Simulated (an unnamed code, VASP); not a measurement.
**ZrO2 in two plane-wave programs**

Aim: how closely do two programs agree when they are given the same cell, functional and k mesh? The cell is taken from a series of runs on this material, whose earlier steps may have relaxed, scaled, displaced or heated it; both programs get it as it stands.

Calculated with the unnamed code; plane waves, with VASP 6.6.1 beside it; PBEsol, spin-orbit coupling.

**1. Set-up**

The structure is monoclinic, space group P2_1/c (No. 14). Conventional cell: a = 5.146 Å, b = 5.208 Å, c = 5.315 Å, α = 90.00°, β = 99.25°, γ = 90.00°. Nearest to Zr lie 7 O at 2.05 to 2.27 Å. Nearest to O lie 3 Zr at 2.05 to 2.16 Å. O has 4 Zr at 2.15 to 2.27 Å nearest. Farther neighbours and most contacts between anions are not listed.

**2. The unnamed code: single point, PBEsol, spin-orbit coupling**

The unnamed code runs on its PAW fully relativistic soft_1 files.

A single point takes one fixed geometry, so differences don't come from the geometry; what else differs is listed under the comparison.

Input file input.yaml:

```yaml
crystal:
  lattice:
    - [5.1462, 0.0, 0.0]
    - [0.0, 5.2082, 0.0]
    - [-0.8543355407, 0.0, 5.2463940982]
  atoms:
    - { symbol: Zr, position: [0.2754, 0.0395, 0.2083] }
    - { symbol: Zr, position: [0.7246, 0.5395, 0.2917] }
    - { symbol: Zr, position: [0.7246, 0.9605, 0.7917] }
    - { symbol: Zr, position: [0.2754, 0.4605, 0.7083] }
    - { symbol: O, position: [0.07, 0.3317, 0.3447] }
    - { symbol: O, position: [0.93, 0.8317, 0.1553] }
    - { symbol: O, position: [0.93, 0.6683, 0.6553] }
    - { symbol: O, position: [0.07, 0.1683, 0.8447] }
    - { symbol: O, position: [0.4496, 0.7569, 0.4792] }
    - { symbol: O, position: [0.5504, 0.2569, 0.0208] }
    - { symbol: O, position: [0.5504, 0.2431, 0.5208] }
    - { symbol: O, position: [0.4496, 0.7431, 0.9792] }
kpoints:
  mp_grid: { grid: [4, 4, 4] }
  band_path:
    path:
      - [[0.0, 0.0, 0.0], [0.0, 0.0, 0.5], [-0.43339257, 0.0, 0.57194875], [-0.5, 0.0, 0.5], [-0.5, 0.5, 0.5], [-0.56660743, 0.5, 0.42805125], [-0.5, 0.5, 0.0], [-0.5, 0.0, 0.0], [-0.56660743, 0.0, 0.42805125]]
      - [[-0.43339257, 0.5, 0.57194875], [0.0, 0.5, 0.5], [0.0, 0.5, 0.0]]
      - [[0.0, 0.0, 0.5], [0.0, 0.5, 0.5]]
    npoints: 4
scf:
  occupations: { method: fixed }
  n_extra_bands: 32
hamiltonian:
  xc: pbesol
  pseudopotentials: { kind: paw_fr, paw: { folder: soft_1 }, xc_functional: pbe }
magnetization:
  noncollinear: true
  spin_orbit: true
output:
  optics:
    e_range: [0, 8]
    de: 0.025
    sigma: 0.1
    nscf_kmesh: { grid: [4, 4, 4] }
    kdotp_interpolation: "on"
    bands: { spectra_wanted_up_to: 8 }
  write_bands: true
```

Launch:

```bash
$ dft run input.yaml --threads 8 --pin off --max-ram 20480MiB --backend cpu --events-out ev --progress --plain --runs-dir out
```

Numbers of over 12 decimals in the logs are rounded to 6 here.

Output:

```text
scf.n_extra_bands = 32 over 96 filled bands (N_el = 96.0): the run solves 128 bands
Engine: dft, aarch64-unknown-linux-gnu
Pseudopotentials: kind: paw_fr
Pseudopotential: Zr, paw, valence charge 12, recommended cutoff 420 eV (normal), soft_1/Zr.paw
Pseudopotential: O, paw, valence charge 6, recommended cutoff 420 eV (normal), soft_1/O.paw
Functional definition: PBEsol
  exchange = pbesol_x
  correlation = pbesol_c
non-collinear run that drives no moment, with spin-orbit: no starting moment large enough to seed its density (crystal.atoms[].spin), no starting occupations that ask for one, no magnetisation constraint and no magnetic field, so the semilocal B_xc is pinned to zero
Crystal: 12 atoms, lattice volume = 140.616 Å³
Basis set: ecut = 420 eV, 2751 PW (Γ)
Bands: 128, of which v1, the nominal top of the filled ones, is band 96 counted from 1 (95 counted from 0)
Symmetry: 4 space group operations + 4 with time reversal
Magnetic group: BNS 14.76 (UNI 83), of the structure as read, at distance tolerance 5.2e-5 Å
k-points: 30 of 64
Projection manifold: j_resolved (fully-relativistic pseudo-atomic orbitals)
Non-local potential: Zr, projectors of the file, resolved by j, l = 0: 3, l = 1: 4, l = 2: 4, l = 3: 2
Non-local potential: O, projectors of the file, resolved by j, l = 0: 2, l = 1: 4, l = 2: 2
PAW form: soft (Blöchl's): semilocal exchange-correlation on the pseudo side does not see the compensation charge
PAW frozen core: Zr, regenerated for the run's functional, and the local potential with it (the file was generated under x = pbe(κ = 0.804, μ = 0.219515), c = pbe(β = 0.066725))
PAW frozen core: O, regenerated for the run's functional, and the local potential with it (the file was generated under x = pbe(κ = 0.804, μ = 0.219515), c = pbe(β = 0.066725))
PAW one-centre angular grid: Zr, 590 points (default); XC on 64 Gauss nodes
PAW one-centre angular grid: O, 110 points (default); XC on 64 Gauss nodes
Initial density: superposition of atomic densities (chi_scale 0.1, normalization cell, long waves kept (reshape's long-wave potential 0.02 eV rms))
Initial wavefunctions: pseudopotential atomic-orbital guess
Functional: x = pbesol(κ = 0.804, μ = 0.123457), c = pbesol(β = 0.046)
SCF iter   1: F=—  HF=-21026.954638 eV  |F-HF|=—  |Δ(HF+E_count)|=         —  Δρ=5.16e-2  dr2=3.38e0  dr2_m=0.00e0 (ungated)  ethr=3.10e-3  |M|=0.00e0 ∫|m|=0.00e0 μB  |m|>n=0.0e0 m-floor=0.0e0 τ_xc=0.0e0  β_m=0.30  ⟨swp⟩=4.8  Hψ=7827  notcnv=0  defer=812
preconditioner: auto → Resta (q_TF=auto, 2.560 Å⁻¹)  ε∞=3.9  [insulator: Δε(μ)=3.518 eV  Ē_g=17.290 eV  n_scr=34 (ndim 8)  ℏωp=29.4 eV  f_vac=0.000  ε∞_Penn≈3.9]
spin=Noncollinear: Resta preconditioning applied to the charge; magnetization (m_x, m_y, m_z) channels mix plain (no charge-response kernel on spin).
SCF iter   2: F=—  HF=-21026.759289 eV  |F-HF|=—  |Δ(HF+E_count)|=   1.95e-1  Δρ=3.82e-2  dr2=1.82e0  dr2_m=0.00e0 (ungated)  ethr=3.10e-3  |M|=0.00e0 ∫|m|=0.00e0 μB  |m|>n=0.0e0 m-floor=0.0e0 τ_xc=0.0e0  β_m=0.65  ⟨swp⟩=1.0  Hψ=2220  notcnv=0  defer=780
SCF iter   3: F=—  HF=-21026.585297 eV  |F-HF|=—  |Δ(HF+E_count)|=   1.74e-1  Δρ=1.17e-2  dr2=2.21e-1  dr2_m=0.00e0 (ungated)  ethr=1.89e-3  |M|=0.00e0 ∫|m|=0.00e0 μB  |m|>n=0.0e0 m-floor=0.0e0 τ_xc=0.0e0  β_m=0.59  ⟨swp⟩=2.6  Hψ=2757  notcnv=0  defer=786
SCF iter   4: F=—  HF=-21026.548958 eV  |F-HF|=—  |Δ(HF+E_count)|=   3.63e-2  Δρ=3.41e-3  dr2=1.45e-2  dr2_m=0.00e0 (ungated)  ethr=2.31e-4  |M|=0.00e0 ∫|m|=0.00e0 μB  |m|>n=0.0e0 m-floor=0.0e0 τ_xc=0.0e0  β_m=0.79  ⟨swp⟩=2.0  Hψ=2706  notcnv=0  defer=840
SCF iter   5: F=—  HF=-21026.557446 eV  |F-HF|=—  |Δ(HF+E_count)|=   8.49e-3  Δρ=1.49e-3  dr2=2.65e-3  dr2_m=0.00e0 (ungated)  ethr=1.51e-5  |M|=0.00e0 ∫|m|=0.00e0 μB  |m|>n=0.0e0 m-floor=0.0e0 τ_xc=0.0e0  β_m=0.73  ⟨swp⟩=2.0  Hψ=2390  notcnv=0  defer=840
SCF iter   6: F=—  HF=-21026.557551 eV  |F-HF|=—  |Δ(HF+E_count)|=   1.05e-4  Δρ=7.29e-4  dr2=5.87e-4  dr2_m=0.00e0 (ungated)  ethr=2.76e-6  |M|=0.00e0 ∫|m|=0.00e0 μB  |m|>n=0.0e0 m-floor=0.0e0 τ_xc=0.0e0  β_m=0.67  ⟨swp⟩=2.0  Hψ=2597  notcnv=0  defer=840
SCF iter   7: F=—  HF=-21026.557610 eV  |F-HF|=—  |Δ(HF+E_count)|=   5.89e-5  Δρ=2.36e-4  dr2=6.75e-5  dr2_m=0.00e0 (ungated)  ethr=6.11e-7  |M|=0.00e0 ∫|m|=0.00e0 μB  |m|>n=0.0e0 m-floor=0.0e0 τ_xc=0.0e0  β_m=0.84  ⟨swp⟩=2.0  Hψ=2219  notcnv=0  defer=778
SCF iter   8: F=—  HF=-21026.557658 eV  |F-HF|=—  |Δ(HF+E_count)|=   4.81e-5  Δρ=4.70e-5  dr2=3.01e-6  dr2_m=0.00e0 (ungated)  ethr=7.03e-8  |M|=0.00e0 ∫|m|=0.00e0 μB  |m|>n=0.0e0 m-floor=0.0e0 τ_xc=0.0e0  β_m=0.92  ⟨swp⟩=2.0  Hψ=2246  notcnv=0  defer=776
SCF iter   9: F=—  HF=-21026.557793 eV  |F-HF|=—  |Δ(HF+E_count)|=   1.35e-4  Δρ=4.44e-6  dr2=3.49e-8  dr2_m=0.00e0 (ungated)  ethr=3.13e-9  |M|=0.00e0 ∫|m|=0.00e0 μB  |m|>n=0.0e0 m-floor=0.0e0 τ_xc=0.0e0  β_m=0.96  ⟨swp⟩=2.0  Hψ=2468  notcnv=0  defer=776
[...]
SCF iter  12: F=-21026.557793 eV  HF=-21026.557793 eV  |F-HF|=0.00e0  |Δ(HF+E_count)|=  5.09e-11  Δρ=4.33e-8  dr2=2.36e-12  dr2_m=0.00e0 (ungated)  ethr=1.00e-12  |M|=0.00e0 ∫|m|=0.00e0 μB  |m|>n=0.0e0 m-floor=0.0e0 τ_xc=0.0e0  ⟨swp⟩=10.8  Hψ=8915  notcnv=0
SCF 1 converged in 12 iterations: F = -21026.557793 eV  dr2 = 2.36e-12
  greatest PAW one-centre occupation: 0.996 electrons in one spin orbital (limit 2), on the Zr atom at site 3 (counted from 0), in its partial waves of l = 0
NSCF: frozen V_eff on 47 k-points
NSCF: frozen V_eff on 30 k-points
output.optics: what the bands over the 150 summed would add to eps1, eps2 and the energy-loss function is held between a lower and an upper bound (10 Lanczos steps). eps1, eps2 and their loss function (loss_summed_bands) are given on every row as the summed bands alone make them. Along an axis, on a row where the two bounds hold the loss function to about 1 % of the greater of itself and 0.5 % of |1/eps|, its cell (loss_completed) is given, with the completed eps1 and eps2 that it is formed of (a cell that is left empty reads nan in the table and null in the record). The two bounds hold it so along every axis on all 321 rows up to 8.000 eV. [rest of the remark cut]
SCF converged after 12 iterations
Magnetization: |M| = 0.0000 μB,  M = (+0.0000, +0.0000, +0.0000) μB
Absolute magnetization: 0.0000 μB (∫|m|)
  site 0: m = (+0.0000, +0.0000, +0.0000) μB, |m| = 0.0000 μB  (R = 0.85 Å)
  site 1: m = (+0.0000, +0.0000, +0.0000) μB, |m| = 0.0000 μB  (R = 0.85 Å)
  site 2: m = (+0.0000, +0.0000, +0.0000) μB, |m| = 0.0000 μB  (R = 0.85 Å)
  site 3: m = (+0.0000, +0.0000, +0.0000) μB, |m| = 0.0000 μB  (R = 0.85 Å)
  site 4: m = (+0.0000, +0.0000, +0.0000) μB, |m| = 0.0000 μB  (R = 0.85 Å)
  site 5: m = (+0.0000, +0.0000, +0.0000) μB, |m| = 0.0000 μB  (R = 0.85 Å)
  site 6: m = (+0.0000, +0.0000, +0.0000) μB, |m| = 0.0000 μB  (R = 0.85 Å)
  site 7: m = (+0.0000, +0.0000, +0.0000) μB, |m| = 0.0000 μB  (R = 0.85 Å)
  site 8: m = (+0.0000, +0.0000, +0.0000) μB, |m| = 0.0000 μB  (R = 0.89 Å)
  site 9: m = (+0.0000, +0.0000, +0.0000) μB, |m| = 0.0000 μB  (R = 0.89 Å)
  site 10: m = (+0.0000, +0.0000, +0.0000) μB, |m| = 0.0000 μB  (R = 0.89 Å)
  site 11: m = (+0.0000, +0.0000, +0.0000) μB, |m| = 0.0000 μB  (R = 0.89 Å)
Free energy (F): -21026.557793 eV
Harris-Foulkes:  -21026.557793 eV  (|F-HF|=0.00e0)
Internal energy: -21026.557793 eV  (E = F + TS)
E sigma→0 (E₀):  -21026.557793 eV
Fermi energy:    10.323507 eV
--- Per-component energies (eV) ---
  E_band       = -376.004930
  E_kinetic    = 2616.858226
  E_local      = -4959.058672  (includes V_loc(G=0)·N_el)
  E_nonlocal   = 714.178919
  E_hartree    = 1720.310164
  E_xc         = -1186.742662
  E_vxc        = -1463.835475  (∫ρ·V_xc dr)
  E_paw        = -12895.214279  (= ΣΔE_a)
  E_vpaw       = -724.774344  (= ΣTr[D̂ρ^β])
  E_aug_tail   = 0.006128  (compensation charges beyond the density's cutoff)
  E_ewald      = -7037.844022
  E_core_change = 0.948405  (= ΣΔE_core)
  E_smearing   = -0.000000  (= −TS)
  E_closure    = -0.000000  (closes the sum)
  Σ components = -21026.557793   (vs F -21026.557793, Δ=0.00e0)
--- Band table (eV; the first three rows and the last of 30) ---
  k-point 0: bands = [... 92 lower, 10.1433, 10.1433, 10.3235, 10.3235, 14.3171, 14.3171, 14.6767, 14.6767, ... 28 higher]
  k-point 1: bands = [... 92 lower, 9.9736, 9.9736, 10.0906, 10.0906, 14.3973, 14.3973, 14.7006, 14.7006, ... 28 higher]
  k-point 2: bands = [... 92 lower, 9.8741, 9.8741, 9.8741, 9.8741, 14.5744, 14.5744, 14.5744, 14.5744, ... 28 higher]
  k-point 29: bands = [... 92 lower, 9.6284, 9.6284, 9.6561, 9.6561, 14.4134, 14.4134, 14.4212, 14.4212, ... 28 higher]
```

Elapsed: 8 min, on 8 threads of Arm Neoverse V1, shared host; peak memory 5.5 GiB.

(Continued in part 2 of 2.)

[Lines on the potential files, build, host, timing and source positions are cut from VASP's logs without a mark.]

[Logs are printed without paths, hosts, clocks, repeated set-up lines and the standing remarks that a program may print on its own settings, such as how far it seeks lower states.]

[Hosts, paths, dates, database ids (printed as entryN), source tags and the programs' standing remarks are cut or masked in the printed files.]

[VASP runs that did not converge can be left out without a line of their own.]
